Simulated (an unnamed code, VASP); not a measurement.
# YN: VASP beside the unnamed code

One calculation is typed for both programs; each brings its own data sets and cutoff. How far apart do they land?

Program: the unnamed code. Level of theory: plane waves, with VASP 6.6.1 beside it; single point at PBE. Results are calculated unless marked as measured.

## 1. The structure

Symmetry: Fm-3m, No. 225, cubic system. The conventional cell has a = 4.877 Å, b = 4.877 Å, c = 4.877 Å, α = 90.00°, β = 90.00°, γ = 90.00°. Nearest to N lie 6 Y at 2.44 Å. Nearest to Y lie 6 N at 2.44 Å. Farther neighbours and most contacts between anions are not listed.

Structure file:

```xyz
12
Lattice="2.4385 4.8770 2.4385 2.4385 -4.8770 2.4385 2.4385 -2.4385 -4.8770" Properties=species:S:1:pos:R:3 pbc="T T T"
N     2.4385   -2.4385   -2.4385
Y     2.4385    0.0000   -2.4385
Y     2.4385   -2.4385    0.0000
Y     4.8770    0.0000    0.0000
Y     0.0000    0.0000    0.0000
Y     2.4385    2.4385    0.0000
Y     2.4385    0.0000    2.4385
N     4.8770    0.0000    2.4385
N     4.8770   -2.4385    0.0000
N     2.4385    2.4385    2.4385
N     2.4385    0.0000    0.0000
N     2.4385   -2.4385    2.4385
```

## 2. VASP: single point, PBE

With cell and atoms fixed, the geometry can't cause a difference; cores, projectors, grids and the points listed under the comparison can.

Lines of VASP's logs that name or quote its potential files are left out.

Input file INCAR:

```
SYSTEM = YN
PREC = Accurate
ENCUT = 400
EDIFF = 1E-05
NELM = 100
ISMEAR = 0
SIGMA = 0.05
LREAL = .FALSE.
ALGO = Normal
GGA = PE
NBANDS = 60
LASPH = .TRUE.
LWAVE = .FALSE.
LCHARG = .FALSE.
KPAR = 2
NCORE = 4
ICORELEVEL = 1
```

Input file POSCAR:

```
YN
1.0
    2.4385000000      4.8770000000      2.4385000000
    2.4385000000     -4.8770000000      2.4385000000
    2.4385000000     -2.4385000000     -4.8770000000
N Y N
1 6 5
Direct
    0.0833333333      0.2500000000      0.6666666667
    0.3333333333      0.0000000000      0.6666666667
    0.1666666667      0.5000000000      0.3333333333
    0.8333333333      0.5000000000      0.6666666667
    0.0000000000      0.0000000000      0.0000000000
    0.6666666667      0.0000000000      0.3333333333
    0.5000000000      0.5000000000      0.0000000000
    0.9166666667      0.7500000000      0.3333333333
    0.5833333333      0.7500000000      0.6666666667
    0.7500000000      0.2500000000      0.0000000000
    0.4166666667      0.2500000000      0.3333333333
    0.2500000000      0.7500000000      0.0000000000
```

Input file KPOINTS:

```
Automatic mesh
0
Gamma
3 3 3
0 0 0
```

Potentials, in the order of the species: N, Y_sv and N (PBE family, release 64).

Command:

```console
$ mpirun -np 8 vasp_std
```

Numbers of over 12 decimals in the logs are rounded to 6 here.

Log:

```text
[banner, memory and clock lines left out]
running    8 mpi-ranks, on    1 nodes
 distrk:  each k-point on    4 cores,    2 groups
 distr:  one band on    4 cores,    1 groups

 POSCAR found type information on POSCAR N Y N
 POSCAR found :  3 types and      12 ions
 LDA part: xc-table for (Slater+PW92), standard interpolation
 POSCAR, INCAR and KPOINTS ok, starting setup
 FFT: planning ... GRIDC
 FFT: planning ... GRID_SOFT
 FFT: planning ... GRID
 WAVECAR not read
 entering main loop
       N       E                     dE             d eps       ncg     rms          rms(c)
DAV:   1     0.553589370262E+03    0.55359E+03   -0.42357E+04  1200   0.133E+03
DAV:   2    -0.773838916610E+02   -0.63097E+03   -0.59740E+03  1480   0.355E+02
DAV:   3    -0.127714394624E+03   -0.50331E+02   -0.49853E+02  1640   0.825E+01
DAV:   4    -0.131206688829E+03   -0.34923E+01   -0.34880E+01  1832   0.185E+01
DAV:   5    -0.131331948874E+03   -0.12526E+00   -0.12524E+00  1624   0.339E+00    0.773E+01
DAV:   6    -0.109770829323E+03    0.21561E+02   -0.13998E+02  1416   0.362E+01    0.876E+01
DAV:   7    -0.109663213759E+03    0.10762E+00   -0.13222E+01  1592   0.108E+01    0.663E+01
DAV:   8    -0.109423098693E+03    0.24012E+00   -0.31239E+00  1380   0.646E+00    0.524E+00
DAV:   9    -0.109367634690E+03    0.55464E-01   -0.34307E-01  1668   0.175E+00    0.136E+00
DAV:  10    -0.109368030218E+03   -0.39553E-03   -0.21405E-02  1628   0.498E-01    0.301E-01
DAV:  11    -0.109368008961E+03    0.21257E-04   -0.18002E-03  1752   0.125E-01    0.104E-01
DAV:  12    -0.109368027585E+03   -0.18624E-04   -0.13272E-04  1384   0.410E-02    0.356E-02
DAV:  13    -0.109368031679E+03   -0.40937E-05   -0.99860E-06   968   0.181E-02
   1 F= -.10936803E+03 E0= -.10936803E+03  d E =-.103484E-10
```

Hardware: 8 MPI ranks of Intel Xeon 6975P-C (Granite Rapids), shared host.

Parts of OUTCAR (step 2):

```text
ion  position               nearest neighbor table
   1  0.083  0.250  0.667-   5 2.44   4 2.44   2 2.44   6 2.44   7 2.44   3 2.44
   2  0.333  0.000  0.667-  12 2.44   8 2.44   9 2.44  10 2.44   1 2.44  11 2.44   5 3.45   6 3.45
                             6 3.45   7 3.45   3 3.45   7 3.45   4 3.45   4 3.45   5 3.45   5 3.45
   3  0.167  0.500  0.333-  12 2.44   9 2.44  10 2.44  11 2.44   8 2.44   1 2.44   7 3.45   4 3.45
                             4 3.45   5 3.45   5 3.45   2 3.45   6 3.45   6 3.45   7 3.45   7 3.45
   4  0.833  0.500  0.667-  10 2.44   9 2.44   1 2.44  11 2.44  12 2.44   8 2.44   7 3.45   3 3.45
                             3 3.45   5 3.45   6 3.45   5 3.45   2 3.45   2 3.45   7 3.45   7 3.45
   5  0.000  0.000  0.000-   1 2.44   8 2.44   9 2.44  10 2.44  11 2.44  12 2.44   6 3.45   2 3.45
                             3 3.45   4 3.45   4 3.45   3 3.45   7 3.45   7 3.45   2 3.45   6 3.45
   6  0.667  0.000  0.333-  10 2.44   8 2.44   1 2.44  11 2.44  12 2.44   9 2.44   5 3.45   2 3.45
                             2 3.45   7 3.45   7 3.45   4 3.45   3 3.45   3 3.45   5 3.45   5 3.45
   7  0.500  0.500  0.000-   9 2.44  11 2.44   1 2.44  10 2.44   8 2.44  12 2.44   4 3.45   3 3.45
                             6 3.45   2 3.45   5 3.45   2 3.45   6 3.45   5 3.45   4 3.45   3 3.45
   8  0.917  0.750  0.333-   5 2.44   3 2.44   2 2.44   6 2.44   7 2.44   4 2.44
   9  0.583  0.750  0.667-   7 2.44   3 2.44   4 2.44   5 2.44   2 2.44   6 2.44
  10  0.750  0.250  0.000-   4 2.44   6 2.44   2 2.44   5 2.44   3 2.44   7 2.44
  11  0.417  0.250  0.333-   7 2.44   4 2.44   5 2.44   6 2.44   3 2.44   2 2.44
  12  0.250  0.750  0.000-   2 2.44   3 2.44   4 2.44   5 2.44   6 2.44   7 2.44

  LATTYP: Found a base centered monoclinic cell.
 ALAT       =     5.9730807378
 B/A-ratio  =     1.7320508076
 C/A-ratio  =     1.0000000000
 COS(beta)  =    -0.3333333333

 Subroutine GETGRP returns: Found  4 space group operations
 (whereof  1 operations were pure point group operations)

The static configuration has the point symmetry C_1 .
 The point group associated with its full space group is C_2h.

 Found     10 irreducible k-points:

   k-points           NKPTS =     10   k-points in BZ     NKDIM =     10   number of bands    NBANDS=     60

   dimension x,y,z NGX =    40 NGY =   40 NGZ =   40
   dimension x,y,z NGXF=    80 NGYF=   80 NGZF=   80

   ENCUT  =  400.0 eV  29.40 Ry    5.42 a.u.   9.74  9.74  9.74*2*pi/ulx,y,z

   NELECT =      96.0000    total number of electrons

 k-points in reciprocal lattice and weights: Automatic mesh
   0.00000000  0.00000000  0.00000000       0.037
   0.33333333 -0.00000000  0.00000000       0.148
   0.00000000  0.33333333  0.00000000       0.074
   0.33333333  0.33333333  0.00000000       0.148
  -0.33333333  0.33333333  0.00000000       0.148
   0.00000000  0.00000000  0.33333333       0.074
   0.33333333  0.00000000  0.33333333       0.074
   0.00000000  0.33333333  0.33333333       0.148
   0.33333333  0.33333333  0.33333333       0.074
   0.33333333 -0.33333333  0.33333333       0.074

 the core state eigenenergies are
   1-  1s   -370.6274
   2-  1s -16852.8175  2s  -2299.2140  2p  -2045.4588  3s   -357.1154  3p   -274.8263
       3d   -139.3855
   3-  1s -16852.8185  2s  -2299.2149  2p  -2045.4598  3s   -357.1161  3p   -274.8270
       3d   -139.3862
   4-  1s -16852.8175  2s  -2299.2140  2p  -2045.4588  3s   -357.1154  3p   -274.8263
       3d   -139.3855
   5-  1s -16852.8185  2s  -2299.2149  2p  -2045.4598  3s   -357.1161  3p   -274.8270
       3d   -139.3862
   6-  1s -16852.8185  2s  -2299.2149  2p  -2045.4598  3s   -357.1161  3p   -274.8270
       3d   -139.3862
   7-  1s -16852.8185  2s  -2299.2149  2p  -2045.4598  3s   -357.1161  3p   -274.8270
       3d   -139.3862
   8-  1s   -370.6278
   9-  1s   -370.6279
  10-  1s   -370.6278
  11-  1s   -370.6278
  12-  1s   -370.6278

 E-fermi :   4.4213

 k-point     1 :       0.0000    0.0000    0.0000
  band No.  band energies     occupation
    ...
     44       2.6034      2.00000
     45       2.6035      2.00000
     46       4.1995      2.00000
     47       4.2005      2.00000
     48       4.2010      2.00000
     49       7.3525      0.00000
     50       7.3527      0.00000
     51       7.3529      0.00000
     52       7.8254      0.00000
     53       7.8254      0.00000
    ...

 k-point     2 :       0.3333   -0.0000    0.0000
  band No.  band energies     occupation
    ...
     44       2.7607      2.00000
     45       2.8291      2.00000
     46       2.8342      2.00000
     47       3.2720      2.00000
     48       3.6216      2.00000
     49       6.8774      0.00000
     50       7.0920      0.00000
     51       7.2430      0.00000
     52       7.3487      0.00000
     53       7.6037      0.00000
    ...

 k-point     3 :       0.0000    0.3333    0.0000
  band No.  band energies     occupation
    ...
     44       2.6029      2.00000
     45       2.6029      2.00000
     46       2.7820      2.00000
     47       3.4020      2.00000
     48       3.4030      2.00000
     49       7.5526      0.00000
     50       7.8257      0.00000
     51       7.8257      0.00000
     52       7.9997      0.00000
     53       7.9998      0.00000
    ...

  Total        0.5373985      0.4836016      0.5373985      0.0031389      0.0031390      0.0434961
  in kB        4.9483172      4.4529599      4.9483172      0.0289030      0.0289036      0.4005085
  external PRESSURE =       4.7831981 kB  Pullay stress =       0.0000000 kB

  energy-cutoff  :      400.00
  volume of cell :      174.00
      direct lattice vectors                 reciprocal lattice vectors
     2.438500000  4.877000000  2.438500000     0.170870070  0.102522042  0.034174014
     2.438500000 -4.877000000  2.438500000     0.102522042 -0.102522042  0.102522042
     2.438500000 -2.438500000 -4.877000000     0.136696056  0.000000000 -0.136696056

 POSITION                                       TOTAL-FORCE (eV/Angst)
 -----------------------------------------------------------------------------------
      2.43850     -2.43850     -2.43850        -0.000000     -0.000000     -0.000000
      2.43850     -0.00000     -2.43850        -0.000047      0.000115     -0.000047
      2.43850     -2.43850      0.00000         0.000051     -0.000170      0.000060
      4.87700     -0.00000     -0.00000         0.000047     -0.000115      0.000047
      0.00000      0.00000      0.00000        -0.000051      0.000170     -0.000060
      2.43850      2.43850      0.00000        -0.000060      0.000170     -0.000051
      2.43850      0.00000      2.43850         0.000060     -0.000170      0.000051
      4.87700      0.00000      2.43850        -0.000144     -0.000000      0.000144
      4.87700     -2.43850     -0.00000        -0.000000     -0.000000     -0.000000
      2.43850      2.43850      2.43850         0.000142     -0.000000     -0.000142
      2.43850      0.00000      0.00000        -0.000142      0.000000      0.000142
      2.43850     -2.43850      2.43850         0.000144      0.000000     -0.000144
 -----------------------------------------------------------------------------------
    total drift:                               -0.000000     -0.000002     -0.000002

  FREE ENERGIE OF THE ION-ELECTRON SYSTEM (eV)
  ---------------------------------------------------
  free  energy   TOTEN  =      -109.3680316785 eV

  energy  without entropy=     -109.3680316785  energy(sigma->0) =     -109.36803168

[... 3 further parts left out ...]
```

The gap is read on the k-mesh alone, so it is an upper bound where the band edges lie off the mesh. These are scalar-relativistic Kohn-Sham levels of the ground state, with no core hole, so they are not binding energies.

## 3. The unnamed code: single point, PBE

The unnamed code runs on its default PAW (the set named soft_2) files.

The same cell, functional, mesh and smearing now go to the unnamed code, which takes its cutoff from its data sets.

Input file input.yaml:

```yaml
crystal:
  lattice:
    - [2.4385, 4.877, 2.4385]
    - [2.4385, -4.877, 2.4385]
    - [2.4385, -2.4385, -4.877]
  atoms:
    - { symbol: "N", position: [0.0833333333, 0.25, 0.6666666667] }
    - { symbol: "Y", position: [0.3333333333, 0.0, 0.6666666667] }
    - { symbol: "Y", position: [0.1666666667, 0.5, 0.3333333333] }
    - { symbol: "Y", position: [0.8333333333, 0.5, 0.6666666667] }
    - { symbol: "Y", position: [0.0, 0.0, 0.0] }
    - { symbol: "Y", position: [0.6666666667, 0.0, 0.3333333333] }
    - { symbol: "Y", position: [0.5, 0.5, 0.0] }
    - { symbol: "N", position: [0.9166666667, 0.75, 0.3333333333] }
    - { symbol: "N", position: [0.5833333333, 0.75, 0.6666666667] }
    - { symbol: "N", position: [0.75, 0.25, 0.0] }
    - { symbol: "N", position: [0.4166666667, 0.25, 0.3333333333] }
    - { symbol: "N", position: [0.25, 0.75, 0.0] }
hamiltonian:
  xc: pbe
  pseudopotentials: { kind: paw }
kpoints:
  mp_grid: { grid: [3, 3, 3] }
scf:
  occupations: { method: gaussian, width: 0.05 }
  n_extra_bands: 7
output:
  forces: true
  stress: true
  eigenvalues: true
  write_density: true
  write_potential: true
  elf: true
  volumetric_format: npy
```

Command:

```console
$ dft run input.yaml --threads 4 --pin off --max-ram 9216MiB --backend cpu --events-out ev --progress --plain --runs-dir out
```

Log:

```text
scf.n_extra_bands = 7 over 48 filled bands (N_el = 96.0): the run solves 55 bands
Engine: dft, aarch64-unknown-linux-gnu
Pseudopotentials: kind: paw
Pseudopotential: N, paw, valence charge 5, recommended cutoff 420 eV (normal), N.paw
Pseudopotential: Y, paw, valence charge 11, recommended cutoff 420 eV (normal), Y.paw
Functional definition: PBE
  parameter kappa = 0.804
  parameter beta = 0.066725
  exchange = pbe_x(kappa = kappa, mu = beta*pi^2/3)
  correlation = pbe_c(beta = beta)
Crystal: 12 atoms, lattice volume = 174.000 Å³
Basis set: ecut = 420 eV, 3377 PW (Γ), exchange–correlation on 80×80×80 points (8 copies of the dense FFT grid, shifted against one another)
Bands: 55, of which v1, the nominal top of the filled ones, is band 48 counted from 1 (47 counted from 0)
Symmetry: 24 space group operations
Space group: Fm-3m (ITA 225), of the structure as read, at distance tolerance 5.6e-5 Å
k-points: 10 of 27
Non-local potential: N, projectors of the file, l = 0: 2, l = 1: 2, l = 2: 1
Non-local potential: Y, projectors of the file, l = 0: 3, l = 1: 2, l = 2: 2, l = 3: 1
PAW form: soft (Blöchl's): semilocal exchange-correlation on the pseudo side does not see the compensation charge
PAW one-centre angular grid: N, 110 points (default); XC on 64 Gauss nodes
PAW one-centre angular grid: Y, 590 points (default); XC on 64 Gauss nodes
Initial density: superposition of atomic densities (neutral atoms: chi_scale 0, normalization atom), corrected by the library's trained network
Initial wavefunctions: pseudopotential atomic-orbital guess
Functional: x = pbe(κ = 0.804, μ = 0.219515), c = pbe(β = 0.066725)
SCF iter   1: F=—  HF=-25416.451722 eV  |F-HF|=—  |Δ(HF+E_count)|=         —  Δρ=5.39e-4  dr2=3.46e-4  ethr=1.77e-3  ⟨swp⟩=5.5  Hψ=2019  notcnv=0
preconditioner: auto → Resta (q_TF=auto, 2.471 Å⁻¹)  ε∞=4.1  [insulator: Δε(μ)=0.714 eV  Ē_g=14.734 eV  σ=0.050 eV  W_gap=1.00  n_scr=44 (ndim 8)  ℏωp=25.8 eV  f_vac=0.000  D(μ)=0.00/eV (n_scr^D=0)  ε∞_Penn≈4.1]
SCF iter   2: F=—  HF=-25416.443426 eV  |F-HF|=—  |Δ(HF+E_count)|=   8.30e-3  Δρ=2.50e-4  dr2=4.56e-5  ethr=3.60e-7  ⟨swp⟩=3.1  Hψ=1422  notcnv=0  defer=1
SCF iter   3: F=—  HF=-25416.443582 eV  |F-HF|=—  |Δ(HF+E_count)|=   1.55e-4  Δρ=1.38e-4  dr2=1.27e-5  ethr=4.75e-8  ⟨swp⟩=2.0  Hψ=715  notcnv=0  defer=1
SCF iter   4: F=—  HF=-25416.443617 eV  |F-HF|=—  |Δ(HF+E_count)|=   3.50e-5  Δρ=7.73e-5  dr2=1.23e-5  ethr=1.32e-8  ⟨swp⟩=2.0  Hψ=773  notcnv=0  defer=1
SCF iter   5: F=—  HF=-25416.443615 eV  |F-HF|=—  |Δ(HF+E_count)|=   1.36e-6  Δρ=1.20e-5  dr2=1.88e-7  ethr=1.28e-8  ⟨swp⟩=2.0  Hψ=773  notcnv=0  defer=1
SCF iter   6: F=-25416.443615 eV  HF=-25416.443615 eV  |F-HF|=5.82e-11  |Δ(HF+E_count)|=   1.80e-7  Δρ=2.20e-6  dr2=4.56e-9  ethr=1.04e-10  ⟨swp⟩=11.8  Hψ=3386  notcnv=0
SCF 1 converged in 6 iterations: F = -25416.443615 eV  dr2 = 4.56e-9
  greatest PAW one-centre occupation: 0.993 electrons in one spin orbital (limit 2), on the Y atom at site 6 (counted from 0), in its partial waves of l = 0
SCF converged after 6 iterations
Free energy (F): -25416.443615 eV
Harris-Foulkes:  -25416.443615 eV  (|F-HF|=5.82e-11)
Internal energy: -25416.443615 eV  (E = F + TS)
E sigma→0 (E₀):  -25416.443615 eV
Fermi energy:    12.429910 eV
--- Per-component energies (eV) ---
  E_band       = -288.717433
  E_kinetic    = 2627.199707
  E_local      = -3604.712700  (includes V_loc(G=0)·N_el)
  E_nonlocal   = 568.763680
  E_hartree    = 1111.479561
  E_xc         = -1415.112009
  E_vxc        = -1672.087286  (∫ρ·V_xc dr)
  E_paw        = -17713.040626  (= ΣΔE_a)
  E_vpaw       = -430.843037  (= ΣTr[D̂ρ^β])
  E_aug_tail   = 0.000571  (compensation charges beyond the density's cutoff)
  E_ewald      = -6991.021799
  E_smearing   = -0.000000  (= −TS)
  E_closure    = -0.000000  (closes the sum)
  Σ components = -25416.443615   (vs F -25416.443615, Δ=0.00e0)
--- Forces (eV/Å), atoms counted from 1 ---
  atom   1  N      0.00000000    -0.00000000     0.00000000
  atom   2  Y     -0.00000000     0.00000000    -0.00000000
  atom   3  Y      0.00000000     0.00000000    -0.00000000
  atom   4  Y     -0.00000000     0.00000000     0.00000000
  atom   5  Y      0.00000000     0.00000000     0.00000000
  atom   6  Y      0.00000000     0.00000000     0.00000000
  atom   7  Y      0.00000000     0.00000000     0.00000000
  atom   8  N      0.00000000    -0.00000000     0.00000000
  atom   9  N     -0.00000000    -0.00000000    -0.00000000
  atom  10  N      0.00000000    -0.00000000     0.00000000
  atom  11  N      0.00000000    -0.00000000     0.00000000
  atom  12  N      0.00000000     0.00000000     0.00000000
  max |Σ_I F_I| component: 4.49e-27 eV/Å
--- Stress (GPa, compression-positive) ---
        2.994741      -0.000508       0.049708
       -0.000508       2.941921      -0.000508
        0.049708      -0.000508       2.994741
  P = ⅓ Tr σ = 2.9771 GPa (29.771 kbar)
--- Band table (eV; the first three rows and the last of 10) ---
  k-point 0: bands = [... 44 lower, 10.4762, 12.0756, 12.0767, 12.0771, 15.2284, 15.2286, 15.2287, 15.6988, ... 3 higher]
  k-point 1: bands = [... 44 lower, 11.0078, 11.0229, 11.4461, 11.5473, 12.9869, 15.3501, 15.6749, 16.1149, ... 3 higher]
  k-point 2: bands = [... 44 lower, 10.4757, 10.6625, 11.2777, 11.2787, 15.4297, 15.6991, 15.6991, 15.8759, ... 3 higher]
  k-point 9: bands = [... 44 lower, 11.1432, 11.1432, 11.5825, 11.5836, 12.7856, 13.6348, 13.6348, 16.3657, ... 3 higher]
```

It took 2.2 s on 4 threads of Arm Neoverse V1, shared host; peak memory 0.56 GiB; 8.3 s of CPU time.

Reading the cycles: dr2 is the Hartree energy of the density residual (eV), the measure of convergence; HF is the Harris–Foulkes estimate of the energy, which meets the free energy F at convergence.

The run ends at a pressure of 2.98 GPa.

## 4. Side by side

Known differences besides the PAW data sets themselves: the cutoff is 420 eV in the unnamed code and 400 eV in VASP. Total energies have different zeros and are not compared.

The two programs side by side:

```
              quantity  unnamed  VASP  difference
        pressure (GPa)    2.98   0.48       +2.50
gap on the k mesh (eV)   0.708  0.709      -0.001
```

The unnamed code's pressure holds a Pulay correction of 0.29 GPa; VASP's holds none.

## 5. Further runs

The difference is large enough to ask for its cause, so further runs change the set-up of one program at a time, as the table lists.

```
                                        run  difference in pressure (GPa)
                                   as above                           2.5
         unnamed's all-electron LAPW method                           2.5
   unnamed's larger PAW set (cutoff 900 eV)                           2.5
norm-conserving potentials (cutoff 1240 eV)                           2.6
```

Wall times of the further runs, in the table's order: the unnamed code 28 s, the unnamed code 9.5 s and the unnamed code 7.6 s, on 4 threads of Arm Neoverse V1, shared host.

## 6. Summary of results

```
difference in pressure (single point, PBE) : 2.5 GPa
```

In words: The difference in pressure is 2.5 GPa (single point, PBE), beyond the 1 GPa picked in this series as the mark of a large difference. For single point, PBE: no further run halves the difference in pressure; only the unnamed code's side was varied, and the unnamed code's runs with other potentials lie closer to each other than to VASP, which for this quantity points to VASP's side; this was not tested here. The all-electron run, which needs no data set, lies 2.5 GPa from VASP and 0.028 GPa from the unnamed code's PAW result, so it sides with the unnamed code. Differences of this kind measure data sets and numerical settings, not the functional's error against experiment.

[Lines on the potential files, build, host, timing and source positions are cut from VASP's logs without a mark.]

[Logs are printed without paths, hosts, clocks, repeated set-up lines and the standing remarks that a program may print on its own settings, such as how far it seeks lower states.]

[Hosts, paths, dates, database ids (printed as entryN), source tags and the programs' standing remarks are cut or masked in the printed files.]
